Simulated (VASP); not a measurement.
# Mg3Fe (Pmm2) in VASP: further runs

Aim: see how the results for Mg3Fe move with the level of theory and the settings. Levels: r2SCAN, PBE. Tasks: single point.

Everything below comes from runs of VASP 6.6.1. Logs are shortened: lines on timing, memory, paths and dates and some standing lists are left out, and cuts for length are marked.

## 1. The structure

It takes space group Pmm2 (No. 25, orthorhombic). Conventional cell: a = 2.933 Å, b = 4.670 Å, c = 5.149 Å, α = 90.00°, β = 90.00°, γ = 90.00°. Fe (site symmetry mm2) has 10 Mg at 2.80 to 2.98 Å and 2 Fe at 2.93 Å as nearest neighbours. Mg (site symmetry mm2) has 10 Mg at 2.80 to 3.13 Å and 2 Fe at 2.80 Å as nearest neighbours. Around Mg (site symmetry mm2) lie 8 Mg at 2.80 to 3.13 Å and 4 Fe at 2.88 Å. Mg (site symmetry mm2) has 8 Mg at 2.93 Å and 4 Fe at 2.94 to 2.98 Å as nearest neighbours.

The cell comes from a database or a generator and needn't be the stable form of this composition.

## 2. Single point, r2SCAN, collinear spin, ferromagnetic start

The input, INCAR:

```
PREC = Accurate ; ENCUT = 520
EDIFF = 1E-7 ; ISMEAR = -1
SIGMA = 0.05 ; LREAL = False
LASPH = True ; NELM = 120
ALGO = Normal ; ISIF = 2
LWAVE = False ; LCHARG = True
ISPIN = 2 ; MAGMOM = 3 3 0 0 0 0 0 0
LORBIT = 11 ; LMAXMIX = 4
METAGGA = R2SCAN ; LMIXTAU = True
LELF = True ; LVHAR = True
```

The input, KPOINTS:

```
Automatic mesh
0
Gamma
  7 5 2
```

The input, POSCAR:

```
Mg3Fe
1.0
    2.9333910000      0.0000000000      0.0000000000
    0.0000000000      4.6695680000      0.0000000000
    0.0000000000      0.0000000000     10.2976440000
Fe Mg
2 6
Direct
    0.0000000000      0.0000000000      0.0794065000
    0.0000000000      0.0000000000      0.5794065000
    0.0000000000      0.5000000000      0.4289205000
    0.0000000000      0.5000000000      0.9289205000
    0.5000000000      0.5000000000      0.1600870000
    0.5000000000      0.5000000000      0.6600870000
    0.5000000000      0.0000000000      0.3315865000
    0.5000000000      0.0000000000      0.8315865000
```

Potentials or basis: VASP PAW PBE potentials, release 64 (Fe, Mg).

Launch:

```console
$ cat potpaw_PBE.64/Fe/POTCAR potpaw_PBE.64/Mg/POTCAR > POTCAR
$ mpirun -np 1 vasp_std > vasp.out
```

OUTCAR:

```text
PREC = Accurate
   ENCUT = 520
   EDIFF = 1E-7
   ISMEAR = -1
   LREAL = False
   LASPH = True
   NELM = 120
   ISIF = 2
   ISPIN = 2
   LORBIT = 11
   METAGGA = R2SCAN

 ion  position               nearest neighbor table
   1  0.000  0.000  0.079-   4 2.80   4 2.80   5 2.88   5 2.88   5 2.88   5 2.88   8 2.94   8 2.94
                             7 2.98   7 2.98
   2  0.000  0.000  0.579-   3 2.80   3 2.80   6 2.88   6 2.88   6 2.88   6 2.88   7 2.94   7 2.94
                             8 2.98   8 2.98
   3  0.000  0.500  0.429-   6 2.80   6 2.80   2 2.80   2 2.80   7 2.93   7 2.93   7 2.93   7 2.93
                             5 3.13   5 3.13
   4  0.000  0.500  0.929-   5 2.80   5 2.80   1 2.80   1 2.80   8 2.93   8 2.93   8 2.93   8 2.93
                             6 3.13   6 3.13
   5  0.500  0.500  0.160-   4 2.80   4 2.80   1 2.88   1 2.88   1 2.88   1 2.88   7 2.93   7 2.93
                             3 3.13   3 3.13
   6  0.500  0.500  0.660-   3 2.80   3 2.80   2 2.88   2 2.88   2 2.88   2 2.88   8 2.93   8 2.93
                             4 3.13   4 3.13
   7  0.500  0.000  0.332-   5 2.93   5 2.93   3 2.93   3 2.93   3 2.93   3 2.93   2 2.94   2 2.94
                             1 2.98   1 2.98
   8  0.500  0.000  0.832-   6 2.93   6 2.93   4 2.93   4 2.93   4 2.93   4 2.93   1 2.94   1 2.94
                             2 2.98   2 2.98

  LATTYP: Found a simple orthorhombic cell.
 ALAT       =     2.9333910000
 B/A-ratio  =     1.5918668872
 C/A-ratio  =     3.5104914415

  Lattice vectors:

 A1 = (   2.9333910000,   0.0000000000,   0.0000000000)
 A2 = (   0.0000000000,   4.6695680000,   0.0000000000)
 A3 = (   0.0000000000,   0.0000000000,  10.2976440000)

Analysis of symmetry for initial positions (statically):
=====================================================================
 Subroutine PRICEL returns following result:

  LATTYP: Found a simple orthorhombic cell.
 ALAT       =     2.9333910000
 B/A-ratio  =     1.5918668872
 C/A-ratio  =     1.7552457207

  Lattice vectors:

 A1 = (   2.9333910000,   0.0000000000,   0.0000000000)
 A2 = (   0.0000000000,   4.6695680000,   0.0000000000)
 A3 = (   0.0000000000,   0.0000000000,   5.1488220000)

   2 primitive cells build up your supercell.

 Routine SETGRP: Setting up the symmetry group for a
 simple orthorhombic supercell.

 Subroutine GETGRP returns: Found  4 space group operations
 (whereof  4 operations were pure point group operations)
 out of a pool of  8 trial point group operations.

The static configuration has the point symmetry C_2v.

Analysis of symmetry for dynamics (positions and initial velocities):
=====================================================================
 Subroutine PRICEL returns following result:

  LATTYP: Found a simple orthorhombic cell.
 ALAT       =     2.9333910000
 B/A-ratio  =     1.5918668872
 C/A-ratio  =     1.7552457207

  Lattice vectors:

 A1 = (   2.9333910000,   0.0000000000,   0.0000000000)
 A2 = (   0.0000000000,   4.6695680000,   0.0000000000)
 A3 = (   0.0000000000,   0.0000000000,   5.1488220000)

   2 primitive cells build up your supercell.

 Routine SETGRP: Setting up the symmetry group for a
 simple orthorhombic supercell.

 Subroutine GETGRP returns: Found  4 space group operations
 (whereof  4 operations were pure point group operations)
 out of a pool of  8 trial point group operations.

The dynamic configuration has the point symmetry C_2v.

Analysis of structural, dynamic, and magnetic symmetry:
=====================================================================
 Subroutine PRICEL returns following result:

  LATTYP: Found a simple orthorhombic cell.
 ALAT       =     2.9333910000
 B/A-ratio  =     1.5918668872
 C/A-ratio  =     1.7552457207

  Lattice vectors:

 A1 = (   2.9333910000,   0.0000000000,   0.0000000000)
 A2 = (   0.0000000000,   4.6695680000,   0.0000000000)
 A3 = (   0.0000000000,   0.0000000000,   5.1488220000)

   2 primitive cells build up your supercell.

 Routine SETGRP: Setting up the symmetry group for a
 simple orthorhombic supercell.

 Subroutine GETGRP returns: Found  4 space group operations
 (whereof  4 operations were pure point group operations)
 out of a pool of  8 trial point group operations.

The overall configuration has the point symmetry C_2v.

 Subroutine INISYM returns: Found  4 space group operations
 (whereof  4 operations are pure point group operations),
 and found     2 'primitive' translations

----------------------------------------------------------------------------------------

                                     Primitive cell

  volume of cell :      70.5269

  direct lattice vectors                    reciprocal lattice vectors
     2.933391000  0.000000000  0.000000000     0.340902389  0.000000000  0.000000000
     0.000000000  4.669568000  0.000000000     0.000000000  0.214152573  0.000000000
     0.000000000  0.000000000  5.148822000     0.000000000  0.000000000  0.194219183

  length of vectors
     2.933391000  4.669568000  5.148822000     0.340902389  0.214152573  0.194219183

  position of ions in fractional coordinates (direct lattice)
     0.000000000  0.000000000  0.158813000
     0.000000000  0.500000000  0.857841000
     0.500000000  0.500000000  0.320174000
     0.500000000  0.000000000  0.663173000

  ion indices of the primitive-cell ions
   primitive index   ion index
                 1           1
                 2           4
                 3           5
                 4           8

----------------------------------------------------------------------------------------

 KPOINTS: Automatic mesh

Automatic generation of k-mesh.
 Grid dimensions read from file:
 generate k-points for:    7    5    2

 Generating k-lattice:

  Cartesian coordinates                     Fractional coordinates (reciprocal lattice)
     0.048700341  0.000000000  0.000000000     0.142857143  0.000000000  0.000000000
     0.000000000  0.042830515  0.000000000     0.000000000  0.200000000  0.000000000
     0.000000000  0.000000000  0.048554796     0.000000000  0.000000000  0.500000000

  Length of vectors
     0.048700341  0.042830515  0.048554796

  Shift w.r.t. Gamma in fractional coordinates (k-lattice)
     0.000000000  0.000000000  0.000000000

 Subroutine IBZKPT returns following result:
 ===========================================

 Found     24 irreducible k-points:

 Following reciprocal coordinates:
            Coordinates               Weight
  0.000000  0.000000  0.000000      1.000000
  0.142857  0.000000  0.000000      2.000000
  0.285714  0.000000  0.000000      2.000000
  0.428571  0.000000  0.000000      2.000000
  0.000000  0.200000  0.000000      2.000000
  0.142857  0.200000  0.000000      4.000000
[... 16 lines left out ...]
  0.285714  0.400000  0.500000      4.000000
  0.428571  0.400000  0.500000      4.000000
   k-points           NKPTS =     24   k-points in BZ     NKDIM =     24   number of bands    NBANDS=     22
   number of dos      NEDOS =    301   number of ions     NIONS =      8
   total plane-waves  NPLWV =  69120
   dimension x,y,z NGX =    24 NGY =   36 NGZ =   80
   dimension x,y,z NGXF=    48 NGYF=   72 NGZF=  160
   ions per type =               2   6
   NGX,Y,Z   is equivalent  to a cutoff of  13.60, 12.82, 12.92 a.u.
   NGXF,Y,Z  is equivalent  to a cutoff of  27.20, 25.63, 25.83 a.u.
 SYSTEM =  unknown system
   PREC   = accura    normal or accurate (medium, high low for compatibility)
   ISTART =      0    job   : 0-new  1-cont  2-samecut
   ICHARG =      2    charge: 1-file 2-atom 10-const
   ISPIN  =      2    spin polarized calculation?
   LNONCOLLINEAR =      F non collinear calculations
   LSORBIT =      F    spin-orbit coupling
   LASPH  =      T    aspherical Exc in radial PAW
   ENCUT  =  520.0 eV  38.22 Ry    6.18 a.u.   5.45  8.68 19.15*2*pi/ulx,y,z
   NELM   =    120;   NELMIN=  2; NELMDL= -5     # of ELM steps
   EDIFF  = 0.1E-06   stopping-criterion for ELM
   LREAL  =      F    real-space projection
   EDIFFG = 0.1E-05   stopping-criterion for IOM
   NSW    =      0    number of steps for IOM
   IBRION =     -1    ionic relax: 0-MD 1-quasi-New 2-CG
   NFREE  =      0    steps in history (QN), initial steepest desc. (CG)
   ISIF   =      2    stress and relaxation
   ISYM   =      2    0-nonsym 1-usesym 2-fastsym
   POTIM  = 0.5000    time-step for ionic-motion
   TEBEG  =    0.0;   TEEND  =   0.0 temperature during run
   PSTRESS=    0.0 pullay stress
   NELECT =      28.0000    total number of electrons
   NUPDOWN=      -1.0000    fix difference up-down
   EMIN   =  10.00;   EMAX   =-10.00  energy-range for DOS
   EFERMI =   0.00;   METHOD = LEGACY
   ISMEAR =    -1;   SIGMA  =   0.05  broadening in eV -4-tet -1-fermi 0-gaus
   EFERMI_NEDOS =   21; number of points for ismear=-14 and -15
   IALGO  =     38    algorithm
   IMIX   =      4    mixing-type and parameters
     AMIX     =   0.40;   BMIX     =  1.00
     AMIX_MAG =   1.60;   BMIX_MAG =  1.00
  volume/ion in A,a.u.               =      17.63       118.98
  Fermi-wavevector in a.u.,A,eV,Ry     =   0.954991  1.804672 12.408623  0.912008
  Thomas-Fermi vector in A             =   2.083788
   LORBIT       =     11    0 simple, 1 ext, 2 COOP (PROOUT), +10 PAW based schemes
   METAGGA = R2SCAN    functional components
   LHFCALC =     F    Hartree Fock is set to
   AEXX    =    0.0000 exact exchange contribution
   IVDW    =     0    specifies the selected vdW correction
   LEPSILON=     F    determine dielectric tensor
   LRPA    =     F    only Hartree local field effects (RPA)
 spin polarized calculation
  energy-cutoff  :      520.00
  volume of cell :      141.05
 maximum number of plane-waves:      3832
 NGX is ok and might be reduce to    24
   NGX = 11   NGY = 17   NGZ = 39

 number of electron      27.9999995 magnetization       5.2067320

 Free energy of the ion-electron system (eV)
  ---------------------------------------------------
  ext. energy  EPLUGINS =         0.00000000
  ---------------------------------------------------
  free energy    TOTEN  =       -51.65935777 eV

  energy without entropy =      -51.63377832  energy(sigma->0) =      -51.64656805

 E-fermi :   3.5811     XC(G=0): -10.3417

 val. band max:        3.5796447229   @ k =   0.4286   0.4000   0.5000
 cond. band min:       3.6018568301   @ k =   0.2857   0.2000   0.5000
 fundamental gap:      0.0222121071
 Fermi energy:         3.5811157437

 spin component 1

 k-point     1 :       0.0000    0.0000    0.0000
  band No.  band energies     occupation
      1      -4.3651      1.00000
      2      -2.9715      1.00000
      3      -2.7727      1.00000
      4      -0.0240      1.00000
      5       0.0167      1.00000
      6       0.1694      1.00000
[... 589 lines left out ...]
     21       5.4045      0.00000
     22       5.4045      0.00000
 Fermi energy:         3.5811157437

 spin component 2

 k-point     1 :       0.0000    0.0000    0.0000
  band No.  band energies     occupation
      1      -4.4930      1.00000
      2      -3.1050      1.00000
      3      -2.8556      1.00000
      4       0.6539      1.00000
      5       1.3751      1.00000
      6       1.9584      1.00000
[... 589 lines left out ...]
     21       6.4691      0.00000
     22       6.4691      0.00000

------------------------ aborting loop because EDIFF is reached ----------------------------------------

  FORCE on cell =-STRESS in cart. coord.  units (eV):
  Direction    XX          YY          ZZ          XY          YZ          ZX
  --------------------------------------------------------------------------------------
  -------------------------------------------------------------------------------------
  Total        2.1667639      4.2284698      3.2127782      0.0000000      0.0000000      0.0000000
  in kB       24.6114744     48.0296340     36.4927668      0.0000000      0.0000000      0.0000000
  external PRESSURE =      36.3779584 kB  Pullay stress =       0.0000000 kB

 VOLUME and BASIS-vectors are now :
 -----------------------------------------------------------------------------
  energy-cutoff  :      520.00
  volume of cell :      141.05
      direct lattice vectors                 reciprocal lattice vectors
     2.933391000  0.000000000  0.000000000     0.340902389  0.000000000  0.000000000
     0.000000000  4.669568000  0.000000000     0.000000000  0.214152573  0.000000000
     0.000000000  0.000000000 10.297644000     0.000000000  0.000000000  0.097109591

 POSITION                                       TOTAL-FORCE (eV/Angst)
 -----------------------------------------------------------------------------------
      0.00000      0.00000      0.81770         0.000000     -0.000000      0.114964
      0.00000      0.00000      5.96652         0.000000     -0.000000      0.114964
      0.00000      2.33478      4.41687        -0.000000     -0.000000     -0.286565
      0.00000      2.33478      9.56569        -0.000000     -0.000000     -0.286565
      1.46670      2.33478      1.64852        -0.000000      0.000000      0.231705
      1.46670      2.33478      6.79734        -0.000000      0.000000      0.231705
      1.46670      0.00000      3.41456        -0.000000     -0.000000     -0.060104
      1.46670      0.00000      8.56338        -0.000000     -0.000000     -0.060104
 -----------------------------------------------------------------------------------
    total drift:                                0.000000      0.000000     -0.000735

  FREE ENERGIE OF THE ION-ELECTRON SYSTEM (eV)
  ---------------------------------------------------
  free  energy   TOTEN  =       -51.6593577738 eV

  energy  without entropy=      -51.6337783197  energy(sigma->0) =      -51.64656805

 total charge

# of ion       s       p       d       tot
------------------------------------------
    1        0.399   0.336   6.097   6.832
    2        0.399   0.336   6.097   6.832
    3        0.216   0.172   0.020   0.409
    4        0.216   0.172   0.020   0.409
    5        0.208   0.170   0.020   0.397
    6        0.208   0.170   0.020   0.397
    7        0.201   0.169   0.018   0.388
    8        0.201   0.169   0.018   0.388
--------------------------------------------------
tot          2.048   1.694  12.309  16.051

 magnetization (x)

# of ion       s       p       d       tot
------------------------------------------
    1        0.038  -0.007   2.793   2.823
    2        0.038  -0.007   2.793   2.823
    3        0.002   0.005  -0.002   0.005
    4        0.002   0.005  -0.002   0.005
    5       -0.012  -0.013  -0.002  -0.027
    6       -0.012  -0.013  -0.002  -0.027
    7       -0.011  -0.016  -0.001  -0.028
    8       -0.011  -0.016  -0.001  -0.028
--------------------------------------------------
tot          0.033  -0.061   5.575   5.547
```

It took 8.4 min on 1 thread of AMD EPYC 9R45 (Zen 5), shared host; peak memory 0.37 GiB.

Results:

```yaml
Free_energy: -51.6594 eV
Pressure: 3.6 GPa
Largest_force: 0.287 eV/Å
Band_gap_on_the_k_mesh: none (metal or under the smearing width)
Net_moment: 5.21 μB per cell
Site_moments: Fe +2.82; Mg +0.01, -0.03 μB
Valence_electrons_inside_the_program's_atomic_spheres: Fe 6.83; Mg 0.41, 0.40, 0.39
```

Forces in eV/Å, atoms in the order of the input:
```
Fe   0.000  0.000  0.115
Fe   0.000  0.000  0.115
Mg   0.000  0.000 -0.287
Mg   0.000  0.000 -0.287
Mg   0.000  0.000  0.232
Mg   0.000  0.000  0.232
Mg   0.000  0.000 -0.060
Mg   0.000  0.000 -0.060
```

Caveat: the PAW data sets were made with another functional, which shifts forces and pressure a little.

## 3. Single point, r2SCAN, collinear spin, antiferromagnetic start

INCAR: that of step 2 with these lines changed.

```diff
@@ -6,3 +6,3 @@
 LWAVE = False ; LCHARG = True
-ISPIN = 2 ; MAGMOM = 3 3 0 0 0 0 0 0
+ISPIN = 2 ; MAGMOM = 3 -3 0 0 0 0 0 0
 LORBIT = 11 ; LMAXMIX = 4
```

KPOINTS is that of step 2.

POSCAR is that of step 2.

Potentials or basis: VASP PAW PBE potentials, release 64 (Fe, Mg).

Launch:

```console
$ cat potpaw_PBE.64/Fe/POTCAR potpaw_PBE.64/Mg/POTCAR > POTCAR
$ mpirun -np 1 vasp_std > vasp.out
```

It took 7.6 min on 1 thread of AMD EPYC 9R45 (Zen 5), shared host; peak memory 0.36 GiB.

Results (log left out):

```yaml
Free_energy: -51.6064 eV
Pressure: 3.7 GPa
Largest_force: 0.273 eV/Å
Band_gap_on_the_k_mesh: none (metal or under the smearing width)
Net_moment: 0.00 μB per cell
Site_moments: Fe +2.82, -2.82; Mg +0.01, -0.01, -0.03, +0.03, -0.00, +0.00 μB
Valence_electrons_inside_the_program's_atomic_spheres: Fe 6.83; Mg 0.41, 0.40, 0.39
```

Forces on the atoms (eV/Å):
```
Fe   0.000  0.000  0.117
Fe   0.000  0.000  0.117
Mg   0.000  0.000 -0.273
Mg   0.000  0.000 -0.273
Mg   0.000  0.000  0.239
Mg   0.000  0.000  0.239
Mg   0.000  0.000 -0.082
Mg   0.000  0.000 -0.082
```

Stress tensor (GPa, compression positive):
```
2.62 0.00 0.00
0.00 5.43 0.00
0.00 0.00 3.20
```

Levels at points of the mesh, in eV from the Fermi level:
Spin up:
```csv
k point,band 12,band 13,band 14,band 15,band 16,band 17
"(0.00, 0.00, 0.00)",-1.45,-0.59,-0.36,0.00,1.03,1.37
"(0.00, 0.00, 0.50)",-1.06,-0.98,0.28,0.50,0.79,1.68
```
Spin down:
| k point | band 12 | band 13 | band 14 | band 15 | band 16 | band 17 |
| --- | --- | --- | --- | --- | --- | --- |
| (0.00, 0.00, 0.00) | -1.45 | -0.59 | -0.36 | 0.00 | 1.03 | 1.37 |
| (0.00, 0.00, 0.50) | -1.06 | -0.98 | 0.28 | 0.50 | 0.79 | 1.68 |

Caveat: the PAW data sets were made with another functional, which shifts forces and pressure a little.

## 4. Single point, r2SCAN, collinear spin, ferrimagnetic start

INCAR: that of step 3 with these lines changed.

```diff
@@ -6,3 +6,3 @@
 LWAVE = False ; LCHARG = True
-ISPIN = 2 ; MAGMOM = 3 -3 0 0 0 0 0 0
+ISPIN = 2 ; MAGMOM = 3 -1.5 0 0 0 0 0 0
 LORBIT = 11 ; LMAXMIX = 4
```

KPOINTS is that of step 3.

POSCAR is that of step 3.

Launch:

```console
$ cat potpaw_PBE.64/Fe/POTCAR potpaw_PBE.64/Mg/POTCAR > POTCAR
$ mpirun -np 1 vasp_std > vasp.out
```

It took 8.2 min on 1 thread of AMD EPYC 9R45 (Zen 5), shared host; peak memory 0.37 GiB.

The run converged. Its results:

* Free energy: -51.6064 eV
* Pressure: 3.8 GPa
* Largest force: 0.273 eV/Å
* Band gap on the k mesh: none (metal or under the smearing width)
* Net moment: 0.00 μB per cell
* Site moments: Fe +2.82, -2.82; Mg +0.01, -0.01, -0.03, +0.03, -0.00, +0.00 μB
* Valence electrons inside the program's atomic spheres: Fe 6.83; Mg 0.41, 0.40, 0.39

Forces on the atoms (eV/Å):
```
Fe   0.000  0.000  0.117
Fe   0.000  0.000  0.117
Mg   0.000  0.000 -0.273
Mg   0.000  0.000 -0.273
Mg   0.000  0.000  0.239
Mg   0.000  0.000  0.239
Mg   0.000  0.000 -0.082
Mg   0.000  0.000 -0.082
```

Stress tensor (GPa, compression positive):
```
2.62 0.00 0.00
0.00 5.43 0.00
0.00 0.00 3.21
```

Levels at points of the mesh, in eV from the Fermi level:
Spin up:
```csv
k point,band 11,band 12,band 13,band 14,band 15,band 16,band 17,band 18
"(0.00, 0.00, 0.00)",-1.62,-1.45,-0.59,-0.36,0.00,1.03,1.37,1.74
"(0.00, 0.00, 0.50)",-1.22,-1.06,-0.98,0.28,0.51,0.79,1.68,1.74
```
Spin down:
```csv
k point,band 10,band 11,band 12,band 13,band 14,band 15,band 16,band 17,band 18,band 19
"(0.00, 0.00, 0.00)",-2.04,-1.62,-1.45,-0.59,-0.37,0.00,1.03,1.37,1.74,1.76
"(0.00, 0.00, 0.50)",-1.84,-1.22,-1.06,-0.99,0.28,0.50,0.79,1.68,1.74,1.76
```

Caveat: the PAW data sets were made with another functional, which shifts forces and pressure a little.

[end of part 1 of 2]
